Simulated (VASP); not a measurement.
# TiClO (Pmmn) in VASP: notebook

TiClO is run at these levels: r2SCAN+U; tasks: single point.

Everything below comes from runs of VASP 6.6.1. Logs are shortened: lines on timing, memory, paths and dates and some standing lists are left out, and cuts for length are marked.

## Step 1: The cell of the first run

Symmetry: Pmmn, No. 59, orthorhombic system. The conventional cell has a = 3.393 Å, b = 3.822 Å, c = 8.121 Å, α = 90.00°, β = 90.00°, γ = 90.00°. Within 2.6 Å of O (site symmetry mm2) lie 4 Ti at 1.98 to 2.21 Å. Within 3.2 Å of Cl (site symmetry mm2) lie 2 Ti at 2.42 Å and 1 O at 3.15 Å. Within 2.6 Å of Ti (site symmetry mm2) lie 4 O at 1.98 to 2.21 Å and 2 Cl at 2.42 Å.

## Step 2: Single point, r2SCAN+U, collinear spin

File POSCAR:

```
TiClO
1.0
    3.8217614600      0.0000000000      0.0000000000
    0.0000000000      3.3927470300      0.0000000000
    0.0000000000      0.0000000000      8.1209907400
O Cl Ti
2 2 2
Direct
    0.7500000000      0.7500000000      0.9446000000
    0.2500000000      0.2500000000      0.0554000000
    0.2500000000      0.2500000000      0.6680400000
    0.7500000000      0.7500000000      0.3319600000
    0.2500000000      0.7500000000      0.8806800000
    0.7500000000      0.2500000000      0.1193200000
```

File INCAR.step1:

```
PREC = Accurate
ENCUT = 520
ISMEAR = 1
SIGMA = 0.0162
LREAL = F
LASPH = T
NELM = 150
ISPIN = 2
MAGMOM = -0.02 -0.02 0 0 0.8 0.8
LMAXMIX = 4
LDAU = T
LDAUTYPE = 2
LDAUL = -1 -1 2
LDAUU = 0 0 6.08
LDAUJ = 0 0 0
NBANDS = 38
GGA = PE
ALGO = Normal
EDIFF = 1E-4
LWAVE = T
LCHARG = F
```

File INCAR.step2:

```
PREC = Accurate
ENCUT = 520
EDIFF = 1E-7
ISMEAR = 1
SIGMA = 0.0162
LREAL = F
LASPH = T
NELM = 150
ALGO = Normal
ISIF = 2
LWAVE = F
LCHARG = F
ISPIN = 2
MAGMOM = -0.02 -0.02 0 0 0.8 0.8
LORBIT = 11
LMAXMIX = 4
LDAU = T
LDAUTYPE = 2
LDAUL = -1 -1 2
LDAUU = 0 0 6.08
LDAUJ = 0 0 0
LDAUPRINT = 1
METAGGA = R2SCAN
LMIXTAU = T
NBANDS = 38
ISTART = 1
```

File KPOINTS:

```
regular mesh
0
Gamma
  5 5 3
```

Potentials or basis: VASP PAW PBE potentials, release 64 (O, Cl, Ti_sv).

The run is started by

```sh
cat potpaw_PBE.64/O/POTCAR potpaw_PBE.64/Cl/POTCAR potpaw_PBE.64/Ti_sv/POTCAR > POTCAR
cp INCAR.step1 INCAR
mpirun -np 1 vasp_std > vasp.out
cp INCAR.step2 INCAR
mpirun -np 1 vasp_std > vasp.out
```

OUTCAR:

```text
PREC = Accurate
   ENCUT = 520
   EDIFF = 1E-7
   ISMEAR = 1
   LREAL = F
   LASPH = T
   NELM = 150
   ISIF = 2
   ISPIN = 2
   LORBIT = 11
   METAGGA = R2SCAN
   ISTART = 1

 ion  position               nearest neighbor table
   1  0.750  0.750  0.945-   5 1.98   5 1.98   6 2.21   6 2.21
   2  0.250  0.250  0.055-   6 1.98   6 1.98   5 2.21   5 2.21
   3  0.250  0.250  0.668-   5 2.42   5 2.42
   4  0.750  0.750  0.332-   6 2.42   6 2.42
   5  0.250  0.750  0.881-   1 1.98   1 1.98   2 2.21   2 2.21   3 2.42   3 2.42
   6  0.750  0.250  0.119-   2 1.98   2 1.98   1 2.21   1 2.21   4 2.42   4 2.42

  LATTYP: Found a simple orthorhombic cell.
 ALAT       =     3.3927470300
 B/A-ratio  =     1.1264504622
 C/A-ratio  =     2.3936328492

  Lattice vectors:

 A1 = (   0.0000000000,  -3.3927470300,   0.0000000000)
 A2 = (   3.8217614600,   0.0000000000,   0.0000000000)
 A3 = (   0.0000000000,   0.0000000000,   8.1209907400)

Analysis of symmetry for initial positions (statically):
=====================================================================
 Subroutine PRICEL returns:
 Original cell was already a primitive cell.

 Routine SETGRP: Setting up the symmetry group for a
 simple orthorhombic supercell.

 Subroutine GETGRP returns: Found  8 space group operations
 (whereof  2 operations were pure point group operations)
 out of a pool of  8 trial point group operations.

The static configuration has the point symmetry S_2 .
 The point group associated with its full space group is D_2h.

Analysis of symmetry for dynamics (positions and initial velocities):
=====================================================================
 Subroutine PRICEL returns:
 Original cell was already a primitive cell.

 Routine SETGRP: Setting up the symmetry group for a
 simple orthorhombic supercell.

 Subroutine GETGRP returns: Found  8 space group operations
 (whereof  2 operations were pure point group operations)
 out of a pool of  8 trial point group operations.

The dynamic configuration has the point symmetry S_2 .
 The point group associated with its full space group is D_2h.

Analysis of structural, dynamic, and magnetic symmetry:
=====================================================================
 Subroutine PRICEL returns:
 Original cell was already a primitive cell.

 Routine SETGRP: Setting up the symmetry group for a
 simple orthorhombic supercell.

 Subroutine GETGRP returns: Found  8 space group operations
 (whereof  2 operations were pure point group operations)
 out of a pool of  8 trial point group operations.

The overall configuration has the point symmetry S_2 .
 The point group associated with its full space group is D_2h.

 Subroutine INISYM returns: Found  8 space group operations
 (whereof  2 operations are pure point group operations),
 and found     1 'primitive' translations

----------------------------------------------------------------------------------------

                                     Primitive cell

  volume of cell :     105.2990

  direct lattice vectors                    reciprocal lattice vectors
     3.821761460  0.000000000  0.000000000     0.261659450  0.000000000  0.000000000
     0.000000000  3.392747030  0.000000000     0.000000000  0.294746408  0.000000000
     0.000000000  0.000000000  8.120990740     0.000000000  0.000000000  0.123137685

  length of vectors
     3.821761460  3.392747030  8.120990740     0.261659450  0.294746408  0.123137685
[... 150 lines left out ...]
  o =  0.0616  v =  0.0000  0.0000 -0.0000 -1.0000  0.0000  0.0000  0.0000  0.0000  0.0000  0.0000      0.0000  0.0000  0.0000  0.0000  0.0000  0.0000  0.0000  0.0000  0.0000  0.0000
  o =  0.1041  v =  0.0000  0.0000  0.0000  0.0000  0.0000  0.0000 -1.0000 -0.0000  0.0000  0.0000      0.0000  0.0000  0.0000  0.0000  0.0000  0.0000  0.0000  0.0000  0.0000  0.0000
  o =  0.1058  v =  0.0000  1.0000  0.0000  0.0000 -0.0000  0.0000  0.0000  0.0000  0.0000  0.0000      0.0000  0.0000  0.0000  0.0000  0.0000  0.0000  0.0000  0.0000  0.0000  0.0000
  o =  0.1485  v =  0.0000  0.0000  0.0000  0.0000  0.0000  0.0000  0.0000 -0.4384 -0.0000  0.8988      0.0000  0.0000  0.0000  0.0000  0.0000  0.0000  0.0000  0.0000  0.0000  0.0000
  o =  0.1751  v =  0.0000 -0.0000  0.4528 -0.0000 -0.8916  0.0000  0.0000  0.0000  0.0000  0.0000      0.0000  0.0000  0.0000  0.0000  0.0000  0.0000  0.0000  0.0000  0.0000  0.0000
  o =  0.9053  v =  0.0000  0.0000 -0.8916 -0.0000 -0.4528  0.0000  0.0000  0.0000  0.0000  0.0000      0.0000  0.0000  0.0000  0.0000  0.0000  0.0000  0.0000  0.0000  0.0000  0.0000

atom =   6  type =  3  l = 2

 onsite density matrix

spin component  1

  0.0452 -0.0000 -0.0000  0.0000  0.0000
 -0.0000  0.1058  0.0000  0.0000  0.0000
 -0.0000  0.0000  0.7556 -0.0000  0.2948
  0.0000  0.0000 -0.0000  0.0616 -0.0000
  0.0000  0.0000  0.2948 -0.0000  0.3248

spin component  2

  0.0391  0.0000 -0.0000 -0.0000  0.0000
  0.0000  0.1041 -0.0000  0.0000  0.0000
 -0.0000 -0.0000  0.0453  0.0000 -0.0504
 -0.0000  0.0000  0.0000  0.0542  0.0000
  0.0000  0.0000 -0.0504  0.0000  0.1240

 occupancies and eigenvectors

  o =  0.0207  v =  0.0000  0.0000  0.0000  0.0000  0.0000  0.0000 -0.0000  0.8988  0.0000  0.4384      0.0000  0.0000  0.0000  0.0000  0.0000  0.0000  0.0000  0.0000  0.0000  0.0000
  o =  0.0391  v =  0.0000  0.0000  0.0000  0.0000  0.0000  1.0000  0.0000  0.0000  0.0000  0.0000      0.0000  0.0000  0.0000  0.0000  0.0000  0.0000  0.0000  0.0000  0.0000  0.0000
  o =  0.0452  v =  1.0000  0.0000  0.0000  0.0000  0.0000  0.0000  0.0000  0.0000  0.0000  0.0000      0.0000  0.0000  0.0000  0.0000  0.0000  0.0000  0.0000  0.0000  0.0000  0.0000
  o =  0.0542  v =  0.0000  0.0000  0.0000  0.0000  0.0000  0.0000  0.0000 -0.0000 -1.0000  0.0000      0.0000  0.0000  0.0000  0.0000  0.0000  0.0000  0.0000  0.0000  0.0000  0.0000
  o =  0.0616  v =  0.0000  0.0000 -0.0000 -1.0000  0.0000  0.0000  0.0000  0.0000  0.0000  0.0000      0.0000  0.0000  0.0000  0.0000  0.0000  0.0000  0.0000  0.0000  0.0000  0.0000
  o =  0.1041  v =  0.0000  0.0000  0.0000  0.0000  0.0000  0.0000  1.0000  0.0000  0.0000 -0.0000      0.0000  0.0000  0.0000  0.0000  0.0000  0.0000  0.0000  0.0000  0.0000  0.0000
  o =  0.1058  v =  0.0000  1.0000  0.0000  0.0000 -0.0000  0.0000  0.0000  0.0000  0.0000  0.0000      0.0000  0.0000  0.0000  0.0000  0.0000  0.0000  0.0000  0.0000  0.0000  0.0000
  o =  0.1485  v =  0.0000  0.0000  0.0000  0.0000  0.0000  0.0000  0.0000 -0.4384 -0.0000  0.8988      0.0000  0.0000  0.0000  0.0000  0.0000  0.0000  0.0000  0.0000  0.0000  0.0000
  o =  0.1751  v =  0.0000  0.0000 -0.4528  0.0000  0.8916  0.0000  0.0000  0.0000  0.0000  0.0000      0.0000  0.0000  0.0000  0.0000  0.0000  0.0000  0.0000  0.0000  0.0000  0.0000
  o =  0.9053  v =  0.0000 -0.0000  0.8916  0.0000  0.4528  0.0000  0.0000  0.0000  0.0000  0.0000      0.0000  0.0000  0.0000  0.0000  0.0000  0.0000  0.0000  0.0000  0.0000  0.0000

 number of electron      50.0000012 magnetization       2.0000001

 Free energy of the ion-electron system (eV)
  ---------------------------------------------------
  ext. energy  EPLUGINS =         0.00000000
  ---------------------------------------------------
  free energy    TOTEN  =       -60.38986659 eV

  energy without entropy =      -60.38986659  energy(sigma->0) =      -60.38986659

 E-fermi :   2.3618     XC(G=0):  -9.9833

 val. band max:        2.2580323387   @ k =   0.2000   0.2000   0.0000
 cond. band min:       6.3394508702   @ k =   0.0000   0.2000   0.3333
 fundamental gap:      4.0814185315
 Fermi energy:         2.3617523619

 spin component 1

 k-point     1 :       0.0000    0.0000    0.0000
  band No.  band energies     occupation
      1     -56.9867      1.00000
      2     -56.9588      1.00000
      3     -32.3722      1.00000
      4     -32.2833      1.00000
      5     -32.1660      1.00000
      6     -32.1259      1.00000
[... 709 lines left out ...]
     36      11.7054      0.00000
     37      12.8701      0.00000
 Fermi energy:         2.3617523619

 spin component 2

 k-point     1 :       0.0000    0.0000    0.0000
  band No.  band energies     occupation
      1     -55.9206      1.00000
      2     -55.8909      1.00000
      3     -31.9916      1.00000
      4     -31.9008      1.00000
      5     -30.7163      1.00000
      6     -30.6466      1.00000
[... 709 lines left out ...]
     36      11.9261      0.00000
     37      13.0907      0.00000
 [bands above 37 left out]

------------------------ aborting loop because EDIFF is reached ----------------------------------------

  FORCE on cell =-STRESS in cart. coord.  units (eV):
  Direction    XX          YY          ZZ          XY          YZ          ZX
  --------------------------------------------------------------------------------------
  -------------------------------------------------------------------------------------
  Total        4.9657814      4.2566302      2.2830956      0.0000000      0.0000000      0.0000000
  in kB       75.5568967     64.7667987     34.7384633      0.0000000      0.0000000      0.0000000
  external PRESSURE =      58.3540529 kB  Pullay stress =       0.0000000 kB

 VOLUME and BASIS-vectors are now :
 -----------------------------------------------------------------------------
  energy-cutoff  :      520.00
  volume of cell :      105.30
      direct lattice vectors                 reciprocal lattice vectors
     3.821761460  0.000000000  0.000000000     0.261659450  0.000000000  0.000000000
     0.000000000  3.392747030  0.000000000     0.000000000  0.294746408  0.000000000
     0.000000000  0.000000000  8.120990740     0.000000000  0.000000000  0.123137685

 POSITION                                       TOTAL-FORCE (eV/Angst)
 -----------------------------------------------------------------------------------
      2.86632      2.54456      7.67109         0.000000      0.000000      0.227487
      0.95544      0.84819      0.44990         0.000000      0.000000     -0.227487
      0.95544      0.84819      5.42515         0.000000      0.000000     -0.420825
      2.86632      2.54456      2.69584         0.000000      0.000000      0.420825
      0.95544      2.54456      7.15199         0.000000     -0.000000      0.067026
      2.86632      0.84819      0.96900         0.000000      0.000000     -0.067026
 -----------------------------------------------------------------------------------
    total drift:                                0.000000      0.000000     -0.000000

  FREE ENERGIE OF THE ION-ELECTRON SYSTEM (eV)
  ---------------------------------------------------
  free  energy   TOTEN  =       -60.3898665873 eV

  energy  without entropy=      -60.3898665873  energy(sigma->0) =      -60.38986659

 total charge

# of ion       s       p       d       tot
------------------------------------------
    1        1.564   3.581   0.000   5.145
    2        1.564   3.581   0.000   5.145
    3        1.608   3.613   0.000   5.221
    4        1.608   3.613   0.000   5.221
    5        2.168   6.178   1.640   9.987
    6        2.168   6.178   1.640   9.987
--------------------------------------------------
tot         10.682  26.744   3.280  40.706

 magnetization (x)

# of ion       s       p       d       tot
------------------------------------------
    1       -0.001  -0.014   0.000  -0.015
    2       -0.001  -0.014   0.000  -0.015
    3        0.000  -0.002   0.000  -0.001
    4        0.000  -0.002   0.000  -0.001
    5        0.010   0.006   0.923   0.939
    6        0.010   0.006   0.923   0.939
--------------------------------------------------
tot          0.018  -0.019   1.845   1.844
```

Run time: 22 min. Hardware: 1 thread of Intel Xeon 8259CL, shared host; peak memory 0.33 GiB.

What came out:

| Property | Result |
| --- | --- |
| Free energy | -60.3899 eV |
| Pressure | 5.8 GPa |
| Largest force | 0.421 eV/Å |
| Band gap on the k mesh | 4.08 eV (least direct gap 4.16 eV) |
| Net moment | 2.00 μB per cell |
| Site moments | O -0.01; Cl -0.00; Ti +0.94 μB |
| Valence electrons inside the program's atomic spheres | O 5.14; Cl 5.22; Ti 9.99 |

Forces in eV/Å, atoms in the order of the input:
```
O    0.000  0.000  0.227
O    0.000  0.000 -0.227
Cl   0.000  0.000 -0.421
Cl   0.000  0.000  0.421
Ti   0.000  0.000  0.067
Ti   0.000  0.000 -0.067
```

Stress tensor (GPa, compression positive):
```
7.56 0.00 0.00
0.00 6.48 0.00
0.00 0.00 3.47
```

Eigenvalues of the final occupation matrices:
```
    site  spin  trace               eigenvalues
site 5 d     1   1.29  0.05 0.06 0.11 0.18 0.91
site 5 d     2   0.37  0.02 0.04 0.05 0.10 0.15
site 6 d     1   1.29  0.05 0.06 0.11 0.18 0.91
site 6 d     2   0.37  0.02 0.04 0.05 0.10 0.15
```

Caveat: the cell stands under pressure; the PAW data sets were made with another functional, which shifts forces and pressure a little.

(Continued in part 2 of 2.)
